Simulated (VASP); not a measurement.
# CsCdCl3 (P4/mmm) in VASP: single point with r2SCAN

Aim: the single point of CsCdCl3 with r2SCAN.

Program: VASP 6.6.1. These are calculated values, not measurements. Logs are shortened: lines on timing, memory, paths and dates and some standing lists are left out, and cuts for length are marked.

### 1 The cell of the first run

Symmetry: P4/mmm, No. 123, tetragonal system. Conventional cell: a = 5.616 Å, b = 5.616 Å, c = 5.200 Å, α = 90.00°, β = 90.00°, γ = 90.00°. Within 5.0 Å of Cs (site symmetry 4/mmm) lie 12 Cl at 3.83 to 3.97 Å and 8 Cd at 4.75 Å. Within 3.4 Å of Cd (site symmetry 4/mmm) lie 6 Cl at 2.60 to 2.81 Å. Within 4.0 Å of Cl (site symmetry mmm) lie 2 Cd at 2.81 Å and 4 Cs at 3.83 Å and 8 Cl at 3.83 to 3.97 Å. Cl (site symmetry 4/mmm) has 2 Cd at 2.60 Å within 3.4 Å.

### 2 Single point, r2SCAN (strain +0.080 along x and y, +0.000 along z)

The input, POSCAR:

```
CsCdCl3
1.0
    5.6160000000      0.0000000000      0.0000000000
    0.0000000000      5.6160000000      0.0000000000
    0.0000000000      0.0000000000      5.2000000000
Cs Cd Cl
1 1 3
Direct
    0.0000000000      0.0000000000      0.0000000000
    0.5000000000      0.5000000000      0.5000000000
    0.0000000000      0.5000000000      0.5000000000
    0.5000000000      0.0000000000      0.5000000000
    0.5000000000      0.5000000000      0.0000000000
```

The input, INCAR.step1:

```
SYSTEM = CsCdCl3
ALGO = Normal
EDIFF = 1E-4
ENCUT = 520
GGA = PE
ISMEAR = 0
LASPH = .True.
LCHARG = .False.
LREAL = .False.
LWAVE = .True.
NBANDS = 29
NELM = 80
PREC = Accurate
SIGMA = 0.05
```

The input, INCAR.step2:

```
SYSTEM = CsCdCl3
ALGO = Normal
EDIFF = 1E-7
ENCUT = 520
ISIF = 2
ISMEAR = 0
ISTART = 1
LASPH = .True.
LCHARG = .False.
LMIXTAU = .True.
LREAL = .False.
LWAVE = .False.
METAGGA = R2SCAN
NBANDS = 29
NELM = 80
PREC = Accurate
SIGMA = 0.05
```

The input, KPOINTS:

```
k-points
0
Gamma
  6 6 6
  0 0 0
```

Potentials or basis: VASP PAW PBE potentials, release 64 (Cs_sv, Cd, Cl).

Started as:

```sh
> cat potpaw_PBE.64/Cs_sv/POTCAR potpaw_PBE.64/Cd/POTCAR potpaw_PBE.64/Cl/POTCAR > POTCAR
> cp INCAR.step1 INCAR
> mpirun -np 1 vasp_std > vasp.out
> cp INCAR.step2 INCAR
> mpirun -np 1 vasp_std > vasp.out
```

OUTCAR:

```text
SYSTEM = CsCdCl3
   EDIFF = 1E-7
   ENCUT = 520
   ISIF = 2
   ISMEAR = 0
   ISTART = 1
   LASPH = .True.
   LREAL = .False.
   METAGGA = R2SCAN
   NELM = 80
   PREC = Accurate

 ion  position               nearest neighbor table
   1  0.000  0.000  0.000-
   2  0.500  0.500  0.500-   5 2.60   5 2.60   3 2.81   4 2.81   4 2.81   3 2.81
   3  0.000  0.500  0.500-   2 2.81   2 2.81
   4  0.500  0.000  0.500-   2 2.81   2 2.81
   5  0.500  0.500  0.000-   2 2.60   2 2.60

  LATTYP: Found a simple tetragonal cell.
 ALAT       =     5.6160000000
 C/A-ratio  =     0.9259259259

  Lattice vectors:

 A1 = (   5.6160000000,   0.0000000000,   0.0000000000)
 A2 = (   0.0000000000,   5.6160000000,   0.0000000000)
 A3 = (   0.0000000000,   0.0000000000,   5.2000000000)

Analysis of symmetry for initial positions (statically):
=====================================================================
 Subroutine PRICEL returns:
 Original cell was already a primitive cell.

 Routine SETGRP: Setting up the symmetry group for a
 simple tetragonal supercell.

 Subroutine GETGRP returns: Found 16 space group operations
 (whereof 16 operations were pure point group operations)
 out of a pool of 16 trial point group operations.

The static configuration has the point symmetry D_4h.

Analysis of symmetry for dynamics (positions and initial velocities):
=====================================================================
 Subroutine PRICEL returns:
 Original cell was already a primitive cell.

 Routine SETGRP: Setting up the symmetry group for a
 simple tetragonal supercell.

 Subroutine GETGRP returns: Found 16 space group operations
 (whereof 16 operations were pure point group operations)
 out of a pool of 16 trial point group operations.

The dynamic configuration has the point symmetry D_4h.

 Subroutine INISYM returns: Found 16 space group operations
 (whereof 16 operations are pure point group operations),
 and found     1 'primitive' translations

----------------------------------------------------------------------------------------

                                     Primitive cell

  volume of cell :     164.0052

  direct lattice vectors                    reciprocal lattice vectors
     5.616000000  0.000000000  0.000000000     0.178062678  0.000000000  0.000000000
     0.000000000  5.616000000  0.000000000     0.000000000  0.178062678  0.000000000
     0.000000000  0.000000000  5.200000000     0.000000000  0.000000000  0.192307692

  length of vectors
     5.616000000  5.616000000  5.200000000     0.178062678  0.178062678  0.192307692

  position of ions in fractional coordinates (direct lattice)
     0.000000000  0.000000000  0.000000000
     0.500000000  0.500000000  0.500000000
     0.000000000  0.500000000  0.500000000
     0.500000000  0.000000000  0.500000000
     0.500000000  0.500000000  0.000000000

  ion indices of the primitive-cell ions
   primitive index   ion index
                 1           1
                 2           2
                 3           3
                 4           4
                 5           5

----------------------------------------------------------------------------------------

 KPOINTS: k-points

Automatic generation of k-mesh.
 Grid dimensions read from file:
 generate k-points for:    6    6    6

 Generating k-lattice:

  Cartesian coordinates                     Fractional coordinates (reciprocal lattice)
     0.029677113  0.000000000  0.000000000     0.166666667  0.000000000  0.000000000
     0.000000000  0.029677113  0.000000000     0.000000000  0.166666667  0.000000000
     0.000000000  0.000000000  0.032051282     0.000000000  0.000000000  0.166666667

  Length of vectors
     0.029677113  0.029677113  0.032051282

  Shift w.r.t. Gamma in fractional coordinates (k-lattice)
     0.000000000  0.000000000  0.000000000

 Subroutine IBZKPT returns following result:
 ===========================================

 Found     40 irreducible k-points:

 Following reciprocal coordinates:
            Coordinates               Weight
  0.000000  0.000000  0.000000      1.000000
  0.166667  0.000000  0.000000      4.000000
  0.333333  0.000000  0.000000      4.000000
  0.500000  0.000000  0.000000      2.000000
  0.166667  0.166667  0.000000      4.000000
  0.333333  0.166667  0.000000      8.000000
[... 16 lines left out ...]
  0.333333  0.000000  0.333333      8.000000
  0.500000  0.000000  0.333333      4.000000
 [... further k-points ...]
   k-points           NKPTS =     40   k-points in BZ     NKDIM =     40   number of bands    NBANDS=     29
   number of dos      NEDOS =    301   number of ions     NIONS =      5
   total plane-waves  NPLWV =  70560
   dimension x,y,z NGX =    42 NGY =   42 NGZ =   40
   dimension x,y,z NGXF=    84 NGYF=   84 NGZF=   80
   ions per type =               1   1   3
   NGX,Y,Z   is equivalent  to a cutoff of  12.43, 12.43, 12.79 a.u.
   NGXF,Y,Z  is equivalent  to a cutoff of  24.87, 24.87, 25.58 a.u.
 SYSTEM =  CsCdCl3
   PREC   = accura    normal or accurate (medium, high low for compatibility)
   ISTART =      1    job   : 0-new  1-cont  2-samecut
   ICHARG =      0    charge: 1-file 2-atom 10-const
   ISPIN  =      1    spin polarized calculation?
   LNONCOLLINEAR =      F non collinear calculations
   LSORBIT =      F    spin-orbit coupling
   LASPH  =      T    aspherical Exc in radial PAW
   ENCUT  =  520.0 eV  38.22 Ry    6.18 a.u.  10.44 10.44  9.67*2*pi/ulx,y,z
   NELM   =     80;   NELMIN=  2; NELMDL=  0     # of ELM steps
   EDIFF  = 0.1E-06   stopping-criterion for ELM
   LREAL  =      F    real-space projection
   EDIFFG = 0.1E-05   stopping-criterion for IOM
   NSW    =      0    number of steps for IOM
   IBRION =     -1    ionic relax: 0-MD 1-quasi-New 2-CG
   NFREE  =      0    steps in history (QN), initial steepest desc. (CG)
   ISIF   =      2    stress and relaxation
   ISYM   =      2    0-nonsym 1-usesym 2-fastsym
   POTIM  = 0.5000    time-step for ionic-motion
   TEBEG  =    0.0;   TEEND  =   0.0 temperature during run
   PSTRESS=    0.0 pullay stress
   NELECT =      42.0000    total number of electrons
   NUPDOWN=      -1.0000    fix difference up-down
   EMIN   =  10.00;   EMAX   =-10.00  energy-range for DOS
   EFERMI =   0.00;   METHOD = LEGACY
   ISMEAR =     0;   SIGMA  =   0.05  broadening in eV -4-tet -1-fermi 0-gaus
   EFERMI_NEDOS =   21; number of points for ismear=-14 and -15
   IALGO  =     38    algorithm
   IMIX   =      4    mixing-type and parameters
     AMIX     =   0.40;   BMIX     =  1.00
     AMIX_MAG =   1.60;   BMIX_MAG =  1.00
  volume/ion in A,a.u.               =      32.80       221.35
  Fermi-wavevector in a.u.,A,eV,Ry     =   1.039614  1.964585 14.705137  1.080797
  Thomas-Fermi vector in A             =   2.174152
   LORBIT       =      0    0 simple, 1 ext, 2 COOP (PROOUT), +10 PAW based schemes
   METAGGA = R2SCAN    functional components
   LHFCALC =     F    Hartree Fock is set to
   AEXX    =    0.0000 exact exchange contribution
   IVDW    =     0    specifies the selected vdW correction
   LEPSILON=     F    determine dielectric tensor
   LRPA    =     F    only Hartree local field effects (RPA)
 non-spin polarized calculation
 Gauss-broadening in eV      SIGMA  =   0.05
  energy-cutoff  :      520.00
  volume of cell :      164.01
 maximum number of plane-waves:      4456
 NGX is ok and might be reduce to    42
   NGX = 21   NGY = 21   NGZ = 19

 number of electron      41.9999994 magnetization

 Free energy of the ion-electron system (eV)
  ---------------------------------------------------
  ext. energy  EPLUGINS =         0.00000000
  ---------------------------------------------------
  free energy    TOTEN  =       -71.85975794 eV

  energy without entropy =      -71.85975794  energy(sigma->0) =      -71.85975794

 E-fermi :  -1.2634     XC(G=0):  -8.4276

 val. band max:       -1.4878266106   @ k =   0.5000   0.5000   0.5000
 cond. band min:       0.6729710267   @ k =   0.0000   0.0000   0.0000
 fundamental gap:      2.1607976373
 Fermi energy:        -1.2634296707

 k-point     1 :       0.0000    0.0000    0.0000
  band No.  band energies     occupation
      1     -20.9025      2.00000
      2     -15.2231      2.00000
      3     -14.6041      2.00000
      4     -14.4705      2.00000
      5      -8.1057      2.00000
      6      -8.1057      2.00000
[... 21 lines left out ...]
     28       6.9297      0.00000
     29       9.9705      0.00000

 k-point     2 :       0.1667    0.0000    0.0000
  band No.  band energies     occupation
      1     -20.9017      2.00000
      2     -15.2164      2.00000
      3     -14.5940      2.00000
      4     -14.4776      2.00000
      5      -8.1103      2.00000
      6      -8.1057      2.00000
[... 21 lines left out ...]
     28       7.1498      0.00000
     29       9.2867      0.00000

 k-point     3 :       0.3333    0.0000    0.0000
  band No.  band energies     occupation
      1     -20.9002      2.00000
      2     -15.2032      2.00000
      3     -14.5683      2.00000
      4     -14.4969      2.00000
      5      -8.1834      2.00000
      6      -8.1192      2.00000
[... 21 lines left out ...]
     28       7.7056      0.00000
     29       7.9357      0.00000

 k-point     4 :       0.5000    0.0000    0.0000
  band No.  band energies     occupation
      1     -20.8994      2.00000
      2     -15.1967      2.00000
      3     -14.5464      2.00000
      4     -14.5152      2.00000
      5      -8.2585      2.00000
      6      -8.1235      2.00000
[... 597 lines left out ...]
     28       7.5855      0.00000
     29       8.3050      0.00000

 k-point    23 :       0.3333    0.0000    0.3333
  band No.  band energies     occupation
      1     -20.8959      2.00000
      2     -15.0739      2.00000
      3     -14.5992      2.00000
      4     -14.4941      2.00000
      5      -8.4591      2.00000
      6      -8.1492      2.00000
[... 21 lines left out ...]
     28       7.6847      0.00000
     29       7.7113      0.00000

 k-point    24 :       0.5000    0.0000    0.3333
  band No.  band energies     occupation
      1     -20.8953      2.00000
      2     -15.0717      2.00000
      3     -14.5640      2.00000
      4     -14.5175      2.00000
      5      -8.4788      2.00000
      6      -8.1674      2.00000
[... 21 lines left out ...]
     28       7.6600      0.00000
     29       7.8092      0.00000

 [... further k-points ...]
[... 5 lines left out ...]
  --------------------------------------------------------------------------------------
  -------------------------------------------------------------------------------------
  Total       -3.6404581     -3.6404581     -1.6261270      0.0000000      0.0000000      0.0000000
  in kB      -35.5638752    -35.5638752    -15.8857414      0.0000000      0.0000000      0.0000000
  external PRESSURE =     -29.0044973 kB  Pullay stress =       0.0000000 kB

 VOLUME and BASIS-vectors are now :
 -----------------------------------------------------------------------------
  energy-cutoff  :      520.00
  volume of cell :      164.01
      direct lattice vectors                 reciprocal lattice vectors
     5.616000000  0.000000000  0.000000000     0.178062678  0.000000000  0.000000000
     0.000000000  5.616000000  0.000000000     0.000000000  0.178062678  0.000000000
     0.000000000  0.000000000  5.200000000     0.000000000  0.000000000  0.192307692

 POSITION                                       TOTAL-FORCE (eV/Angst)
 -----------------------------------------------------------------------------------
      0.00000      0.00000      0.00000         0.000000      0.000000      0.000000
      2.80800      2.80800      2.60000         0.000000      0.000000      0.000000
      0.00000      2.80800      2.60000         0.000000      0.000000      0.000000
      2.80800      0.00000      2.60000         0.000000      0.000000      0.000000
      2.80800      2.80800      0.00000         0.000000      0.000000      0.000000
 -----------------------------------------------------------------------------------
    total drift:                                0.000000     -0.000000     -0.000000

  FREE ENERGIE OF THE ION-ELECTRON SYSTEM (eV)
  ---------------------------------------------------
  free  energy   TOTEN  =       -71.8597579382 eV

  energy  without entropy=      -71.8597579382  energy(sigma->0) =      -71.85975794
```

Run time: 4.6 min. Hardware: 1 thread of AMD EPYC 9R45 (Zen 5), shared host; peak memory 0.37 GiB.

What came out:

```
Free energy            : -71.8598 eV
Pressure               : -2.9 GPa
Band gap on the k mesh : 2.16 eV (least direct gap 2.43 eV)
```

Stress tensor (GPa, compression positive):
```
-3.56  0.00  0.00
 0.00 -3.56  0.00
 0.00  0.00 -1.59
```

Caveat: the cell differs from its parent crystal (strain +0.080 along x and y, +0.000 along z); the PAW data sets were made with another functional, which shifts forces and pressure a little; spin-orbit coupling is left out, which moves the levels of the heavy elements.
